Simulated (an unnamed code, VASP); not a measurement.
# AlAs in two plane-wave programs

Aim: how closely do two programs agree when they are given the same cell, functional and k mesh? The cell is taken from a series of VASP runs on this material, whose earlier steps may have relaxed, scaled or displaced it; both programs get it as it stands.

Program: the unnamed code. Level of theory: plane waves, with VASP 6.6.1 beside it; relaxation of cell and atoms at LDA and band structure at HSE06. Results are calculated unless marked as measured.

### 1. The starting structure

The structure is cubic, space group F-43m (No. 216). The conventional cell has a = 5.661 Å, b = 5.661 Å, c = 5.661 Å, α = 90.00°, β = 90.00°, γ = 90.00°. As has 4 Al at 2.45 Å nearest. Al has 4 As at 2.45 Å nearest. Farther neighbours are not listed.

### 2. VASP: relaxation of cell and atoms, LDA

The relaxed volume is the usual yardstick between codes: its relative difference is about their pressure difference at one cell divided by the bulk modulus.

Lines of VASP's logs that name or quote its potential files are left out.

File INCAR:

```
SYSTEM = AlAs
PREC = Accurate
ENCUT = 450
EDIFF = 1E-06
NELM = 100
ISMEAR = 0
SIGMA = 0.03
LREAL = .FALSE.
ALGO = Normal
GGA = CA
NBANDS = 10
LORBIT = 11
LWAVE = .FALSE.
LCHARG = .FALSE.
KPAR = 4
IBRION = 2
NSW = 50
ISIF = 3
EDIFFG = -0.004
```

File POSCAR:

```
AlAs
1.0
    0.0000000000      2.8304000000      2.8304000000
    2.8304000000      0.0000000000      2.8304000000
    2.8304000000      2.8304000000      0.0000000000
As Al
1 1
Direct
    0.7500000000      0.7500000000      0.7500000000
    0.0000000000      0.0000000000      0.0000000000
```

File KPOINTS:

```
Automatic mesh
0
Gamma
6 6 6
0 0 0
```

The projector-augmented-wave data sets are As and Al (LDA family, release 64).

Command:

```
$ mpirun -np 4 vasp_std
```

Numbers of over 12 decimals in the logs are rounded to 6 here.

The program printed:

```text
[banner, memory and clock lines left out]
running    4 mpi-ranks, on    1 nodes
 distrk:  each k-point on    1 cores,    4 groups
 distr:  one band on    1 cores,    1 groups

 POSCAR found type information on POSCAR AsAl
 POSCAR found :  2 types and       2 ions
 LDA part: xc-table for (Slater(with rela. corr.)+CA(PZ))
 , standard interpolation
 POSCAR, INCAR and KPOINTS ok, starting setup
 FFT: planning ... GRIDC
 FFT: planning ... GRID_SOFT
 FFT: planning ... GRID
 WAVECAR not read
 entering main loop
       N       E                     dE             d eps       ncg     rms          rms(c)
DAV:   1     0.117057178820E+02    0.11706E+02   -0.27157E+03   320   0.528E+02
DAV:   2    -0.994784042775E+01   -0.21654E+02   -0.20810E+02   436   0.842E+01
DAV:   3    -0.108153422544E+02   -0.86750E+00   -0.86516E+00   388   0.177E+01
DAV:   4    -0.108211770049E+02   -0.58348E-02   -0.58343E-02   406   0.172E+00
DAV:   5    -0.108212382957E+02   -0.61291E-04   -0.61290E-04   384   0.166E-01    0.337E+00
DAV:   6    -0.105620959203E+02    0.25914E+00   -0.43329E-01   348   0.254E+00    0.190E+00
DAV:   7    -0.105048515570E+02    0.57244E-01   -0.19218E-01   366   0.179E+00    0.665E-01
DAV:   8    -0.105012113630E+02    0.36402E-02   -0.13767E-02   354   0.574E-01    0.935E-02
DAV:   9    -0.105011719268E+02    0.39436E-04   -0.75226E-04   364   0.149E-01    0.433E-02
DAV:  10    -0.105011853943E+02   -0.13467E-04   -0.34662E-05   358   0.326E-02    0.104E-02
DAV:  11    -0.105011866068E+02   -0.12125E-05   -0.25499E-06   370   0.919E-03    0.579E-03
DAV:  12    -0.105011862777E+02    0.32905E-06   -0.14638E-06   206   0.501E-03
   1 F= -.10501186E+02 E0= -.10501186E+02  d E =-.105012E+02
 curvature:   0.00 expect dE= 0.000E+00 dE for cont linesearch  0.000E+00
 trial: gam= 0.00000 g(F)=  0.473E-48 g(S)=  0.467E-02 ort = 0.000E+00 (trialstep = 0.100E+01)
 search vector abs. value=  0.467E-02
 bond charge predicted
       N       E                     dE             d eps       ncg     rms          rms(c)
DAV:   1    -0.105066684231E+02   -0.54818E-02   -0.10241E-01   338   0.150E+00    0.315E-01
DAV:   2    -0.105032186889E+02    0.34497E-02   -0.66877E-03   354   0.391E-01    0.152E-01
DAV:   3    -0.105023675938E+02    0.85110E-03   -0.30029E-03   342   0.234E-01    0.588E-02
DAV:   4    -0.105023162738E+02    0.51320E-04   -0.11481E-04   354   0.569E-02    0.352E-02
DAV:   5    -0.105023035721E+02    0.12702E-04   -0.16958E-05   348   0.201E-02    0.171E-02
DAV:   6    -0.105023034740E+02    0.98058E-07   -0.39195E-07   178   0.439E-03
   2 F= -.10502303E+02 E0= -.10502303E+02  d E =-.111720E-02
 trial-energy change:   -0.001117  1 .order   -0.001076   -0.004675    0.002523
 step:   0.6572(harm=  0.6495)  dis= 0.00000  next Energy=   -10.502734 (dE=-0.155E-02)
 bond charge predicted
       N       E                     dE             d eps       ncg     rms          rms(c)
DAV:   1    -0.105032437734E+02   -0.94020E-03   -0.11888E-02   338   0.507E-01    0.107E-01
DAV:   2    -0.105028383704E+02    0.40540E-03   -0.79736E-04   356   0.135E-01    0.516E-02
DAV:   3    -0.105027390581E+02    0.99312E-04   -0.34951E-04   342   0.798E-02    0.192E-02
DAV:   4    -0.105027328524E+02    0.62057E-05   -0.13605E-05   340   0.195E-02    0.115E-02
DAV:   5    -0.105027314115E+02    0.14409E-05   -0.19609E-06   318   0.684E-03    0.572E-03
DAV:   6    -0.105027314025E+02    0.89840E-08   -0.49090E-08   166   0.155E-03
   3 F= -.10502731E+02 E0= -.10502731E+02  d E =-.154512E-02
 curvature:  -0.32 expect dE=-0.117E-07 dE for cont linesearch -0.117E-07
 trial: gam=-0.00277 g(F)=  0.271E-47 g(S)=  0.362E-07 ort = 0.130E-04 (trialstep = 0.931E+00)
 search vector abs. value=  0.100E-09
 reached required accuracy - stopping structural energy minimisation
```

Parts of OUTCAR (step 2):

```text
ion  position               nearest neighbor table
   1  0.750  0.750  0.750-   2 2.45   2 2.45   2 2.45   2 2.45
   2  0.000  0.000  0.000-   1 2.45   1 2.45   1 2.45   1 2.45

  LATTYP: Found a face centered cubic cell.
 ALAT       =     5.6608000000

 Subroutine GETGRP returns: Found 24 space group operations
 (whereof 24 operations were pure point group operations)

The static configuration has the point symmetry T_d .

 Found     16 irreducible k-points:

   k-points           NKPTS =     16   k-points in BZ     NKDIM =     16   number of bands    NBANDS=     10

   dimension x,y,z NGX =    28 NGY =   28 NGZ =   28
   dimension x,y,z NGXF=    56 NGYF=   56 NGZF=   56

   ENCUT  =  450.0 eV  33.07 Ry    5.75 a.u.   6.92  6.92  6.92*2*pi/ulx,y,z

   NELECT =       8.0000    total number of electrons

 k-points in reciprocal lattice and weights: Automatic mesh
   0.00000000  0.00000000  0.00000000       0.005
   0.16666667  0.00000000  0.00000000       0.037
   0.33333333  0.00000000  0.00000000       0.037
   0.50000000  0.00000000  0.00000000       0.019
   0.16666667  0.16666667  0.00000000       0.028
   0.33333333  0.16666667  0.00000000       0.111
   0.50000000  0.16666667  0.00000000       0.111
  -0.33333333  0.16666667  0.00000000       0.111
  -0.16666667  0.16666667  0.00000000       0.056
[...]
-0.33333333  0.33333333  0.16666667       0.111
  -0.33333333  0.50000000  0.16666667       0.056

 average (electrostatic) potential at core
       1 -52.8825       2 -74.2597

 E-fermi :   4.0476

 k-point     1 :       0.0000    0.0000    0.0000
  band No.  band energies     occupation
      1      -8.0700      2.00000
      2       3.8928      2.00000
      3       3.8928      2.00000
      4       3.8928      2.00000
      5       5.8698      0.00000
      6       8.1545      0.00000
      7       8.1545      0.00000
      8       8.1545      0.00000
      9      12.5822      0.00000
    ...

 k-point     2 :       0.1667    0.0000    0.0000
  band No.  band energies     occupation
      1      -7.7980      2.00000
      2       1.7572      2.00000
      3       3.6260      2.00000
      4       3.6260      2.00000
      5       6.6563      0.00000
      6       8.5935      0.00000
      7       8.5935      0.00000
      8       9.0435      0.00000
      9      12.1211      0.00000
    ...

 k-point     3 :       0.3333    0.0000    0.0000
  band No.  band energies     occupation
      1      -7.1081      2.00000
      2      -0.6665      2.00000
      3       3.2216      2.00000
      4       3.2216      2.00000
      5       6.1873      0.00000
      6       8.7215      0.00000
      7       8.7215      0.00000
      8      11.3045      0.00000
      9      12.9333      0.00000
    ...

  Total       -0.0007068     -0.0007068     -0.0007068      0.0000000      0.0000000     -0.0000000
  in kB       -0.0252767     -0.0252767     -0.0252767      0.0000000      0.0000000     -0.0000000
  external PRESSURE =      -0.0252767 kB  Pullay stress =       0.0000000 kB

  energy-cutoff  :      450.00
  volume of cell :       44.80
      direct lattice vectors                 reciprocal lattice vectors
     0.000000000  2.818995253  2.818995253    -0.177368160  0.177368160  0.177368160
     2.818995253  0.000000000  2.818995253     0.177368160 -0.177368160  0.177368160
     2.818995253  2.818995253 -0.000000000     0.177368160  0.177368160 -0.177368160

 POSITION                                       TOTAL-FORCE (eV/Angst)
 -----------------------------------------------------------------------------------
      4.22849      4.22849      4.22849        -0.000000     -0.000000     -0.000000
      0.00000      0.00000      0.00000         0.000000      0.000000      0.000000
 -----------------------------------------------------------------------------------
    total drift:                               -0.000000     -0.000000     -0.000000

  FREE ENERGIE OF THE ION-ELECTRON SYSTEM (eV)
  ---------------------------------------------------
  free  energy   TOTEN  =       -10.5027314025 eV

  energy  without entropy=      -10.5027314025  energy(sigma->0) =      -10.50273140

 reached required accuracy - stopping structural energy minimisation

 total charge
# of ion       s       p       d       tot
------------------------------------------
    1        1.200   1.702   0.025   2.927
    2        0.411   0.380   0.000   0.790
--------------------------------------------------
tot          1.611   2.082   0.025   3.717

[... 3 further parts left out ...]
```

### 3. The unnamed code: relaxation of cell and atoms, LDA

The unnamed code runs on its default PAW (the set named soft_2) files.

The same cell, functional (in two slightly different forms), mesh and smearing now go to the unnamed code, which takes its cutoff from its data sets.

File input.yaml:

```yaml
crystal:
  lattice:
    - [0.0, 2.8304, 2.8304]
    - [2.8304, 0.0, 2.8304]
    - [2.8304, 2.8304, 0.0]
  atoms:
    - { symbol: As, position: [0.75, 0.75, 0.75] }
    - { symbol: Al, position: [0.0, 0.0, 0.0] }
hamiltonian:
  xc: lda
  pseudopotentials: { kind: paw }
kpoints:
  mp_grid: { grid: [6, 6, 6] }
scf:
  occupations: { method: gaussian, width: 0.03 }
relax:
  f_tol: 0.01
  max_steps: 60
  cell: { stress_tol: 0.05 }
output:
  forces: true
  stress: true
```

Command:

```
$ dft run input.yaml --threads 4 --pin off --max-ram 9216MiB --backend cpu --events-out ev --progress --plain --runs-dir out
```

The program printed:

```text
Engine: dft, aarch64-unknown-linux-gnu
Pseudopotentials: kind: paw
Pseudopotential: As, paw, valence charge 15, recommended cutoff 420 eV (normal), As.paw
Pseudopotential: Al, paw, valence charge 3, recommended cutoff 420 eV (normal), Al.paw
Functional definition: SPW92
  exchange = slater_x
  correlation = pw_c
Crystal: 2 atoms, lattice volume = 45.350 Å³
Basis set: ecut = 420 eV, 893 PW (Γ)
Bands: 13, of which v1, the nominal top of the filled ones, is band 9 counted from 1 (8 counted from 0)
Symmetry: 24 space group operations
Space group: F-43m (ITA 216), of the structure as read, at distance tolerance 3.6e-5 Å
k-points: 16 of 216 (time reversal used)
Non-local potential: As, projectors of the file, l = 0: 2, l = 1: 2, l = 2: 3, l = 3: 1
Non-local potential: Al, projectors of the file, l = 0: 2, l = 1: 2, l = 2: 1
PAW form: soft (Blöchl's): semilocal exchange-correlation on the pseudo side does not see the compensation charge
PAW frozen core: As, regenerated for the run's functional, and the local potential with it (the file was generated under x = pbe(κ = 0.804, μ = 0.219515), c = pbe(β = 0.066725))
PAW frozen core: Al, regenerated for the run's functional, and the local potential with it (the file was generated under x = pbe(κ = 0.804, μ = 0.219515), c = pbe(β = 0.066725))
PAW one-centre angular grid: As, 590 points (default); XC on 64 Gauss nodes
PAW one-centre angular grid: Al, 110 points (default); XC on 64 Gauss nodes
Initial density: superposition of atomic densities (neutral atoms: chi_scale 0, normalization atom), corrected by the library's trained network
Initial wavefunctions: pseudopotential atomic-orbital guess
Functional: x = slater, c = lda
SCF iter   1: F=—  HF=-5287.476677 eV  |F-HF|=—  |Δ(HF+E_count)|=         —  Δρ=3.91e-3  dr2=3.56e-3  ethr=1.77e-3  ⟨swp⟩=5.8  Hψ=1268  notcnv=0
preconditioner: auto → none  [insulator: Δε(μ)=1.341 eV  Ē_g=9.854 eV  σ=0.030 eV  W_gap=1.00  n_scr=14 (ndim 8)  ℏωp=15.6 eV  f_vac=0.006  D(μ)=0.00/eV (n_scr^D=0)  ε∞_Penn≈3.5]
SCF iter   2: F=—  HF=-5287.475766 eV  |F-HF|=—  |Δ(HF+E_count)|=   9.11e-4  Δρ=1.93e-3  dr2=7.86e-4  ethr=1.98e-5  ⟨swp⟩=1.7  Hψ=364  notcnv=0
SCF iter   3: F=—  HF=-5287.475659 eV  |F-HF|=—  |Δ(HF+E_count)|=   1.07e-4  Δρ=1.37e-4  dr2=8.37e-6  ethr=4.37e-6  ⟨swp⟩=1.3  Hψ=233  notcnv=0
SCF iter   4: F=—  HF=-5287.475657 eV  |F-HF|=—  |Δ(HF+E_count)|=   2.52e-6  Δρ=1.37e-5  dr2=6.25e-8  ethr=4.65e-8  ⟨swp⟩=2.0  Hψ=349  notcnv=0
iter 5 did not close the SCF: its close was put off for the readings that it lacked (scf_convergence_deferred on its scf_iter line)
SCF iter   5: F=-5287.475656 eV  HF=-5287.475656 eV  |F-HF|=5.84e-8  |Δ(HF+E_count)|=   4.18e-7  Δρ=1.03e-5  dr2=2.86e-8  ethr=3.47e-10  ⟨swp⟩=2.0  Hψ=352  notcnv=0
SCF iter   6: F=-5287.475656 eV  HF=-5287.475656 eV  |F-HF|=5.08e-9  |Δ(HF+E_count)|=   2.41e-8  Δρ=3.04e-6  dr2=4.15e-9  ethr=1.59e-10  ⟨swp⟩=2.0  Hψ=701  notcnv=0
SCF 1 converged in 6 iterations: F = -5287.475656 eV  dr2 = 4.15e-9
  greatest PAW one-centre occupation: 0.999 electrons in one spin orbital (limit 2), on the As atom at site 0 (counted from 0), in its partial waves of l = 2
relax step   1: F+E_penalty+E_count = -5287.47565631 eV  Δ(F+E_penalty+E_count) = +0.000e0 eV  max|allowed force component| = 1.284e-16 eV/Å  Δτ_max = 0.0000 Å  P = -1.217 GPa  Ω = 45.350 Å³  (6 SCF iters, dr2 threshold 1.00e-7 eV, accepted)
[...]
relax step   2: F+E_penalty+E_count = -5287.47861732 eV  Δ(F+E_penalty+E_count) = -2.961e-3 eV  max|allowed force component| = 4.322e-17 eV/Å  Δτ_max = 0.0000 Å  P = -0.159 GPa  Ω = 44.697 Å³  energy of the carried Pulay correction = +1.338e-4 eV  (4 SCF iters, dr2 threshold 2.00e-7 eV, accepted)
[...]
relax step   3: F+E_penalty+E_count = -5287.47868369 eV  Δ(F+E_penalty+E_count) = -6.637e-5 eV  max|allowed force component| = 4.283e-17 eV/Å  Δτ_max = 0.0000 Å  P = +0.004 GPa  Ω = 44.601 Å³  energy of the carried Pulay correction = +1.537e-4 eV  (4 SCF iters, dr2 threshold 6.29e-8 eV, accepted)
[...]
relax step   4: F+E_penalty+E_count = -5287.47852491 eV  Δ(F+E_penalty+E_count) = +1.588e-4 eV  max|allowed force component| = 2.862e-17 eV/Å  Δτ_max = 0.0000 Å  P = +0.000 GPa  Ω = 44.601 Å³  stress off target by 2.72e-4 GPa  SCF on the basis re-selected at this cell (its energy is not comparable with the rows above)  (5 SCF iters)
basis re-selected at this cell: Δ(F+E_penalty+E_count) = +1.588e-4 eV, ΔP = -0.004 GPa vs the last step (what re-selecting the basis moved, of the pressure what is left beyond the Pulay correction that the steps carried, after the strain that the cell walked since its last selection, with what the two solves' SCF thresholds leave and, on support functions, any second-order correction that the steps lacked; it is no m [...]
SCF converged after 5 iterations
Free energy (F): -5287.478525 eV
Harris-Foulkes:  -5287.478525 eV  (|F-HF|=9.09e-13)
Internal energy: -5287.478525 eV  (E = F + TS)
E sigma→0 (E₀):  -5287.478525 eV
Fermi energy:    6.968765 eV
--- Per-component energies (eV) ---
  E_band       = -269.340289
  E_kinetic    = 127.858931
  E_local      = -2109.774084  (includes V_loc(G=0)·N_el)
  E_nonlocal   = -654.080889
  E_hartree    = 1126.950570
  E_xc         = -118.632949
  E_vxc        = -109.357203  (∫ρ·V_xc dr)
  E_paw        = -2197.493385  (= ΣΔE_a)
  E_vpaw       = 222.111811  (= ΣTr[D̂ρ^β])
  E_aug_tail   = 0.000003  (compensation charges beyond the density's cutoff)
  E_ewald      = -1464.437670
  E_core_change = 2.130947  (= ΣΔE_core)
  E_smearing   = -0.000000  (= −TS)
  E_closure    = 0.000000  (closes the sum)
  Σ components = -5287.478525   (vs F -5287.478525, Δ=0.00e0)
--- Forces (eV/Å), atoms counted from 1 ---
  atom   1  As     0.00000000     0.00000000    -0.00000000
  atom   2  Al    -0.00000000    -0.00000000     0.00000000
  max |Σ_I F_I| component: 5.38e-17 eV/Å
--- Stress (GPa, compression-positive) ---
        0.000272       0.000000       0.000000
        0.000000       0.000272       0.000000
        0.000000       0.000000       0.000272
  P = ⅓ Tr σ = 0.0003 GPa (0.003 kbar)
--- Relaxed structure (3 steps of the walk, 3 accepted, 1 SCFs on fresh bases) ---
  F+E_penalty+E_count = -5287.47852491 eV   max|allowed force component| = 2.862e-17 eV/Å   (the final SCF, on the basis selected at the relaxed cell)
  cell:  # Å, volume = 44.6011 Å³
    - [0, 2.814742, 2.814742]
    - [2.814742, 0, 2.814742]
    - [2.814742, 2.814742, 0]
  atoms:
    - { symbol: As, position: [0.750000, 0.750000, 0.750000] }
    - { symbol: Al, position: [0, 0, 0] }
```

Elapsed: 1.3 s, on 4 threads of Arm Neoverse V1, shared host; peak memory 0.3 GiB.

### 4. Differences

Known differences besides the potentials themselves: the two LDA forms differ slightly; both relaxations stop at a tolerance, which leaves soft axes loose, and VASP keeps its plane-wave basis; the data sets hold 18 valence electrons in the unnamed code (default PAW (the set named soft_2) files) and 8 in VASP; the cutoff is 420 eV in the unnamed code and 450 eV in VASP; VASP's log shows a relativistic correction to its local exchange, the unnamed code's none; the unnamed code adds a Pulay correction to the stress that steers its cell, VASP none. Total energies have different zeros and are not compared.

Compared:

```csv
quantity,unnamed code,VASP,difference
volume (Å³),44.60,44.80,-0.45 %
"edge a after relaxation, in the typed setting (Å)",3.981,3.987,-0.15 %
```

The walks stopped with 0.00 GPa left in the unnamed code and 0.00 GPa in VASP; each walk ends within a tolerance, so the volume difference is uncertain by about these residues over the bulk modulus, most in soft cells.

### 5. The unnamed code: band structure, HSE06

Levels along a path test the potential and the projectors away from the mesh points.

The cell is taken from a series of VASP runs on this material, whose earlier steps may have relaxed, scaled or displaced it; both programs get it as it stands.

File input.yaml:

```yaml
crystal:
  lattice:
    - [0.0, 2.8304, 2.8304]
    - [2.8304, 0.0, 2.8304]
    - [2.8304, 2.8304, 0.0]
  atoms:
    - { symbol: As, position: [0.75, 0.75, 0.75] }
    - { symbol: Al, position: [0.0, 0.0, 0.0] }
hamiltonian:
  xc: { exchange: pbe, correlation: pbe, exx: { coeff: 0.25, omega: 0.2 } }
  pseudopotentials: { kind: paw }
kpoints:
  mp_grid: { grid: [5, 5, 5] }
  band_path:
    path:
      - [0.0, 0.0, 0.0]
      - [0.5, 0.0, 0.5]
      - [0.5, 0.22222, 0.72222]
      - [0.40278, 0.34722, 0.75]
      - [0.125, 0.125, 0.25]
      - [0.27778, 0.27778, 0.27778]
      - [0.55556, 0.38889, 0.55556]
      - [0.58333, 0.25, 0.66667]
      - [0.5, 0.30556, 0.69444]
      - [0.48611, 0.48611, 0.52778]
      - [0.625, 0.25, 0.625]
      - [0.5, 0.0, 0.5]
    npoints: 1
scf:
  occupations: { method: gaussian, width: 0.03 }
  n_extra_bands: 7
output:
  forces: true
  stress: true
  eigenvalues: true
```

The program printed:

```text
[...]
--- Band table (eV; the first three rows and the last of 10) ---
  k-point 0: bands = [... 5 lower, -7.1368, 5.9187, 5.9187, 5.9187, 8.8992, 11.0986, 11.0986, 11.0986, ... 3 higher]
  k-point 1: bands = [... 5 lower, -6.7103, 3.1279, 5.5440, 5.5440, 9.5551, 11.6746, 11.6746, 12.5874, ... 3 higher]
  k-point 2: bands = [... 5 lower, -5.7592, 0.2777, 5.0860, 5.0860, 8.9651, 11.5696, 11.5696, 14.6611, ... 3 higher]
  k-point 9: bands = [... 5 lower, -5.0846, 0.4584, 2.5284, 3.5299, 10.5996, 11.7421, 12.1321, 15.5051, ... 3 higher]
[key lines of the parts left out:]
Free energy (F): -5396.304181 eV
Fermi energy:    7.081550 eV
P = ⅓ Tr σ = 0.9446 GPa (9.446 kbar)
```

The job ended after 26 s (4 threads; peak memory 0.84 GiB).

(Part 1 of 2 ends here.)

[Lines on the potential files, build, host, timing and source positions are cut from VASP's logs without a mark.]

[Logs are printed without paths, hosts, clocks, repeated set-up lines and the standing remarks that a program may print on its own settings, such as how far it seeks lower states.]

[Hosts, paths, dates, database ids (printed as entryN), source tags and the programs' standing remarks are cut or masked in the printed files.]
